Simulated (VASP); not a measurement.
# Hg3Pd (P1) in VASP: single point with PBEsol

Aim: the single point of Hg3Pd with PBEsol.

All numbers are computed with VASP 6.6.1; they aren't measurements. Logs are shortened: lines on timing, memory, paths and dates and some standing lists are left out, and cuts for length are marked.

## 1. The cell of the first run

The typed cell holds 8 atoms: a = 8.730 Å, b = 4.365 Å, c = 4.365 Å, α = 90.00°, β = 90.00°, γ = 90.00°.

## 2. Single point, PBEsol

File INCAR:

```
ALGO     = Normal         # electronic algorithm
EDIFF    = 1E-6           # SCF threshold, eV
ENCUT    = 400            # plane-wave cutoff, eV
GGA      = PS             # functional
GGA_COMPAT= F            
ISIF     = 2              # what is computed and relaxed
ISMEAR   = -1             # smearing method
LASPH    = T              # aspherical terms in the spheres
LCHARG   = F              # write CHGCAR
LREAL    = F              # projectors in reciprocal space
LWAVE    = F              # write WAVECAR
NBANDS   = 56             # bands
NELM     = 120            # most SCF steps
PREC     = Accurate       # precision mode
SIGMA    = 0.15           # smearing width, eV
```

File KPOINTS:

```
k-points
0
Gamma
  1 2 2
```

File POSCAR:

```
Hg3Pd
1.0
    8.7299000000      0.0000000000      0.0000000000
    0.0000000000      4.3649500000      0.0000000000
    0.0000000000      0.0000000000      4.3649500000
Hg Pd
6 2
Direct
    0.2470731624     -0.0073735094      0.5062933138
   -0.0017498482      0.5097533763      0.4957639836
    0.2408899300      0.5050014319     -0.0115785977
    0.7566382204      0.0101453625      0.5162663948
    0.5046440395      0.5038211205      0.4886165935
    0.7507365491      0.4971901167     -0.0065920572
   -0.0004835107      0.0011115820      0.0187443155
    0.5048836756      0.0000696457      0.0306278422
```

Potentials or basis: VASP PAW PBE potentials, release 64 (Hg, Pd).

On the command line:

```sh
$ cat potpaw_PBE.64/Hg/POTCAR potpaw_PBE.64/Pd/POTCAR > POTCAR
$ mpirun -np 1 vasp_std > vasp.out
```

OUTCAR:

```text
EDIFF = 1E-6
   ENCUT = 400
   GGA = PS
   ISIF = 2
   ISMEAR = -1
   LASPH = T
   LREAL = F
   NELM = 120
   PREC = Accurate

 ion  position               nearest neighbor table
   1  0.247  0.993  0.506-   3 2.99   2 3.03   7 3.03   8 3.06   3 3.07   5 3.10   3 3.11   7 3.11
                             2 3.13   5 3.17   3 3.18   8 3.21
   2  0.998  0.510  0.496-   7 2.99   3 3.02   1 3.03   4 3.04   4 3.04   7 3.04   6 3.06   3 3.06
                             6 3.08   7 3.13   1 3.13   7 3.18
   3  0.241  0.505  0.988-   1 2.99   2 3.02   7 3.02   7 3.05   2 3.06   1 3.07   1 3.11   8 3.16
                             5 3.17   5 3.17   1 3.18   8 3.19
   4  0.757  0.010  0.516-   6 2.98   2 3.04   7 3.04   2 3.04   7 3.05   8 3.05   6 3.06   5 3.08
                             6 3.12   5 3.12   8 3.14   6 3.20
   5  0.505  0.504  0.489-   8 2.95   8 2.97   6 3.05   6 3.08   4 3.08   1 3.10   4 3.12   1 3.17
                             3 3.17   3 3.17   8 3.21   8 3.23
   6  0.751  0.497  0.993-   4 2.98   5 3.05   8 3.06   4 3.06   2 3.06   7 3.07   8 3.07   5 3.08
                             2 3.08   7 3.09   4 3.12   4 3.20
   7  1.000  0.001  0.019-   2 2.99   3 3.02   1 3.03   4 3.04   2 3.04   3 3.05   4 3.05   6 3.07
                             6 3.09   1 3.11   2 3.13   2 3.18
   8  0.505  0.000  0.031-   5 2.95   5 2.97   4 3.05   6 3.06   1 3.06   6 3.07   4 3.14   3 3.16
                             3 3.19   5 3.21   1 3.21   5 3.23

  LATTYP: Found a simple tetragonal cell.
 ALAT       =     4.3649500000
 C/A-ratio  =     2.0000000000

  Lattice vectors:

 A1 = (   0.0000000000,   4.3649500000,   0.0000000000)
 A2 = (   0.0000000000,   0.0000000000,   4.3649500000)
 A3 = (   8.7299000000,   0.0000000000,   0.0000000000)

Analysis of symmetry for initial positions (statically):
=====================================================================
 Subroutine PRICEL returns:
 Original cell was already a primitive cell.

 Routine SETGRP: Setting up the symmetry group for a
 simple tetragonal supercell.

 Subroutine GETGRP returns: Found  1 space group operations
 (whereof  1 operations were pure point group operations)
 out of a pool of 16 trial point group operations.

The static configuration has the point symmetry C_1 .

Analysis of symmetry for dynamics (positions and initial velocities):
=====================================================================
 Subroutine PRICEL returns:
 Original cell was already a primitive cell.

 Routine SETGRP: Setting up the symmetry group for a
 simple tetragonal supercell.

 Subroutine GETGRP returns: Found  1 space group operations
 (whereof  1 operations were pure point group operations)
 out of a pool of 16 trial point group operations.

The dynamic configuration has the point symmetry C_1 .

 Subroutine INISYM returns: Found  1 space group operations
 (whereof  1 operations are pure point group operations),
 and found     1 'primitive' translations

----------------------------------------------------------------------------------------

                                     Primitive cell

  volume of cell :     166.3289

  direct lattice vectors                    reciprocal lattice vectors
     8.729900000  0.000000000  0.000000000     0.114548849  0.000000000  0.000000000
     0.000000000  4.364950000  0.000000000     0.000000000  0.229097699  0.000000000
     0.000000000  0.000000000  4.364950000     0.000000000  0.000000000  0.229097699

  length of vectors
     8.729900000  4.364950000  4.364950000     0.114548849  0.229097699  0.229097699

  position of ions in fractional coordinates (direct lattice)
     0.247073162  0.992626491  0.506293314
     0.998250152  0.509753376  0.495763984
     0.240889930  0.505001432  0.988421402
     0.756638220  0.010145362  0.516266395
     0.504644040  0.503821120  0.488616593
     0.750736549  0.497190117  0.993407943
     0.999516489  0.001111582  0.018744316
     0.504883676  0.000069646  0.030627842

  ion indices of the primitive-cell ions
   primitive index   ion index
                 1           1
                 2           2
                 3           3
                 4           4
                 5           5
                 6           6
                 7           7
                 8           8

----------------------------------------------------------------------------------------

 KPOINTS: k-points

Automatic generation of k-mesh.
 Grid dimensions read from file:
 generate k-points for:    1    2    2

 Generating k-lattice:

  Cartesian coordinates                     Fractional coordinates (reciprocal lattice)
     0.114548849  0.000000000  0.000000000     1.000000000  0.000000000  0.000000000
     0.000000000  0.114548849  0.000000000     0.000000000  0.500000000  0.000000000
     0.000000000  0.000000000  0.114548849     0.000000000  0.000000000  0.500000000

  Length of vectors
     0.114548849  0.114548849  0.114548849

  Shift w.r.t. Gamma in fractional coordinates (k-lattice)
     0.000000000  0.000000000  0.000000000

 Subroutine IBZKPT returns following result:
 ===========================================

 Found      4 irreducible k-points:

 Following reciprocal coordinates:
            Coordinates               Weight
  0.000000  0.000000  0.000000      1.000000
  0.000000  0.500000  0.000000      1.000000
  0.000000  0.000000  0.500000      1.000000
  0.000000  0.500000  0.500000      1.000000
   k-points           NKPTS =      4   k-points in BZ     NKDIM =      4   number of bands    NBANDS=     56
   number of dos      NEDOS =    301   number of ions     NIONS =      8
   total plane-waves  NPLWV =  47040
   dimension x,y,z NGX =    60 NGY =   28 NGZ =   28
   dimension x,y,z NGXF=   120 NGYF=   56 NGZF=   56
   ions per type =               6   2
   NGX,Y,Z   is equivalent  to a cutoff of  11.43, 10.66, 10.66 a.u.
   NGXF,Y,Z  is equivalent  to a cutoff of  22.85, 21.33, 21.33 a.u.
 SYSTEM =  unknown system
   PREC   = accura    normal or accurate (medium, high low for compatibility)
   ISTART =      0    job   : 0-new  1-cont  2-samecut
   ICHARG =      2    charge: 1-file 2-atom 10-const
   ISPIN  =      1    spin polarized calculation?
   LNONCOLLINEAR =      F non collinear calculations
   LSORBIT =      F    spin-orbit coupling
   LASPH  =      T    aspherical Exc in radial PAW
   ENCUT  =  400.0 eV  29.40 Ry    5.42 a.u.  14.24  7.12  7.12*2*pi/ulx,y,z
   NELM   =    120;   NELMIN=  2; NELMDL= -5     # of ELM steps
   EDIFF  = 0.1E-05   stopping-criterion for ELM
   LREAL  =      F    real-space projection
   EDIFFG = 0.1E-04   stopping-criterion for IOM
   NSW    =      0    number of steps for IOM
   IBRION =     -1    ionic relax: 0-MD 1-quasi-New 2-CG
   NFREE  =      0    steps in history (QN), initial steepest desc. (CG)
   ISIF   =      2    stress and relaxation
   ISYM   =      2    0-nonsym 1-usesym 2-fastsym
   POTIM  = 0.5000    time-step for ionic-motion
   TEBEG  =    0.0;   TEEND  =   0.0 temperature during run
   PSTRESS=    0.0 pullay stress
   NELECT =      92.0000    total number of electrons
   NUPDOWN=      -1.0000    fix difference up-down
   EMIN   =  10.00;   EMAX   =-10.00  energy-range for DOS
   EFERMI =   0.00;   METHOD = LEGACY
   ISMEAR =    -1;   SIGMA  =   0.15  broadening in eV -4-tet -1-fermi 0-gaus
   EFERMI_NEDOS =   21; number of points for ismear=-14 and -15
   IALGO  =     38    algorithm
   IMIX   =      4    mixing-type and parameters
     AMIX     =   0.40;   BMIX     =  1.00
     AMIX_MAG =   1.60;   BMIX_MAG =  1.00
  volume/ion in A,a.u.               =      20.79       140.31
  Fermi-wavevector in a.u.,A,eV,Ry     =   1.343842  2.539493 24.570910  1.805911
  Thomas-Fermi vector in A             =   2.471883
   LORBIT       =      0    0 simple, 1 ext, 2 COOP (PROOUT), +10 PAW based schemes
   GGA     = PS    functional components
   LHFCALC =     F    Hartree Fock is set to
   AEXX    =    0.0000 exact exchange contribution
   IVDW    =     0    specifies the selected vdW correction
   LEPSILON=     F    determine dielectric tensor
   LRPA    =     F    only Hartree local field effects (RPA)
 non-spin polarized calculation
  energy-cutoff  :      400.00
  volume of cell :      166.33
 maximum number of plane-waves:      3026
 NGX is ok and might be reduce to    60
   NGX = 29   NGY = 15   NGZ = 15

 number of electron      92.0000022 magnetization

 Free energy of the ion-electron system (eV)
  ---------------------------------------------------
  ext. energy  EPLUGINS =         0.00000000
  ---------------------------------------------------
  free energy    TOTEN  =       -16.04905709 eV

  energy without entropy =      -15.78665443  energy(sigma->0) =      -15.91785576

 E-fermi :   3.9765     XC(G=0): -11.6781

 val. band max:        3.4708046960   @ k =   0.0000   0.0000   0.5000
 cond. band min:       4.1367522645   @ k =   0.0000   0.0000   0.0000
 fundamental gap:      0.6659475685
 Fermi energy:         3.9764827588

 k-point     1 :       0.0000    0.0000    0.0000
  band No.  band energies     occupation
      1      -5.4395      2.00000
      2      -4.3010      2.00000
      3      -4.2652      2.00000
      4      -4.1898      2.00000
      5      -4.1848      2.00000
      6      -4.1836      2.00000
[... 48 lines left out ...]
     55       8.7330      0.00000
     56      10.1709      0.00000

 k-point     2 :       0.0000    0.5000    0.0000
  band No.  band energies     occupation
      1      -4.2964      2.00000
      2      -4.0206      2.00000
      3      -3.8425      2.00000
      4      -3.8133      2.00000
      5      -3.7797      2.00000
      6      -3.5583      2.00000
[... 48 lines left out ...]
     55       9.8062      0.00000
     56      10.2198      0.00000

 k-point     3 :       0.0000    0.0000    0.5000
  band No.  band energies     occupation
      1      -4.2898      2.00000
      2      -4.0183      2.00000
      3      -3.8490      2.00000
      4      -3.8297      2.00000
      5      -3.7685      2.00000
      6      -3.5479      2.00000
[... 48 lines left out ...]
     55       9.7875      0.00000
     56      10.0482      0.00000

 k-point     4 :       0.0000    0.5000    0.5000
  band No.  band energies     occupation
      1      -4.3403      2.00000
      2      -4.3299      2.00000
      3      -4.3216      2.00000
      4      -4.0545      2.00000
      5      -3.8102      2.00000
      6      -3.8055      2.00000
[... 48 lines left out ...]
     55       9.7784      0.00000
     56      10.2303      0.00000

------------------------ aborting loop because EDIFF is reached ----------------------------------------

  FORCE on cell =-STRESS in cart. coord.  units (eV):
  Direction    XX          YY          ZZ          XY          YZ          ZX
  --------------------------------------------------------------------------------------
  -------------------------------------------------------------------------------------
  Total       -9.8321839     -9.6654387     -9.6124858      0.0151889     -0.0724020      0.0138977
  in kB      -94.7093290    -93.1031419    -92.5930686      0.1463084     -0.6974180      0.1338712
  external PRESSURE =     -93.4685131 kB  Pullay stress =       0.0000000 kB

 VOLUME and BASIS-vectors are now :
 -----------------------------------------------------------------------------
  energy-cutoff  :      400.00
  volume of cell :      166.33
      direct lattice vectors                 reciprocal lattice vectors
     8.729900000  0.000000000  0.000000000     0.114548849  0.000000000  0.000000000
     0.000000000  4.364950000  0.000000000     0.000000000  0.229097699  0.000000000
     0.000000000  0.000000000  4.364950000     0.000000000  0.000000000  0.229097699

 POSITION                                       TOTAL-FORCE (eV/Angst)
 -----------------------------------------------------------------------------------
      2.15692      4.33277      2.20995         0.213010      0.212459     -0.068560
      8.71462      2.22505      2.16399         0.005069     -0.050541     -0.102928
      2.10294      2.20431      4.31441         0.195480     -0.140392      0.087690
      6.60538      0.04428      2.25348        -0.105202     -0.122860     -0.087888
      4.40549      2.19915      2.13279        -0.200548     -0.005991     -0.026989
      6.55385      2.17021      4.33618        -0.096930      0.087282      0.094447
      8.72568      0.00485      0.08182        -0.029296      0.025251      0.037165
      4.40758      0.00030      0.13369         0.018417     -0.005208      0.067062
 -----------------------------------------------------------------------------------
    total drift:                               -0.000235     -0.000191      0.000210

  FREE ENERGIE OF THE ION-ELECTRON SYSTEM (eV)
  ---------------------------------------------------
  free  energy   TOTEN  =       -16.0490570929 eV

  energy  without entropy=      -15.7866544292  energy(sigma->0) =      -15.91785576
```

Run time: 49 s. Hardware: 1 thread of AMD EPYC 7R43 (Zen 3), shared host; peak memory 0.16 GiB.

What came out:

```yaml
Free_energy: -16.0491 eV
Pressure: -9.3 GPa
Largest_force: 0.309 eV/Å
Band_gap_on_the_k_mesh: zero (bands 46 and 47 overlap by 0.86 eV)
```

Forces in eV/Å, atoms in the order of the input:
```
Hg   0.213  0.212 -0.069
Hg   0.005 -0.051 -0.103
Hg   0.195 -0.140  0.088
Hg  -0.105 -0.123 -0.088
Hg  -0.201 -0.006 -0.027
Hg  -0.097  0.087  0.094
Pd  -0.029  0.025  0.037
Pd   0.018 -0.005  0.067
```

Levels at points of the mesh, in eV from the Fermi level:
| k point | band 42 | band 43 | band 44 | band 45 | band 46 | band 47 | band 48 | band 49 | band 50 | band 51 |
| --- | --- | --- | --- | --- | --- | --- | --- | --- | --- | --- |
| (0.00, 0.00, 0.00) | -1.34 | -1.34 | 0.16 | 0.18 | 0.19 | 1.07 | 1.86 | 1.88 | 3.71 | 3.73 |
| (0.00, 0.50, 0.00) | -1.61 | -1.51 | -1.37 | -0.67 | -0.53 | 1.07 | 3.66 | 3.74 | 3.80 | 4.31 |
| (0.00, 0.00, 0.50) | -1.60 | -1.50 | -1.38 | -0.66 | -0.51 | 1.08 | 3.73 | 3.73 | 3.82 | 4.34 |
| (0.00, 0.50, 0.50) | -1.39 | -1.37 | -1.14 | -1.13 | -1.11 | -0.67 | -0.52 | 0.27 | 0.27 | 0.28 |

Caveat: the k points lie up to 0.72 Å⁻¹ apart, too coarse for converged energies and pressures of a metal; the PAW data sets were made with another functional, which shifts forces and pressure a little; spin-orbit coupling is left out, which moves the levels of the heavy elements.

The gap in the log of VASP goes by the Fermi energy; the results here count the filled bands.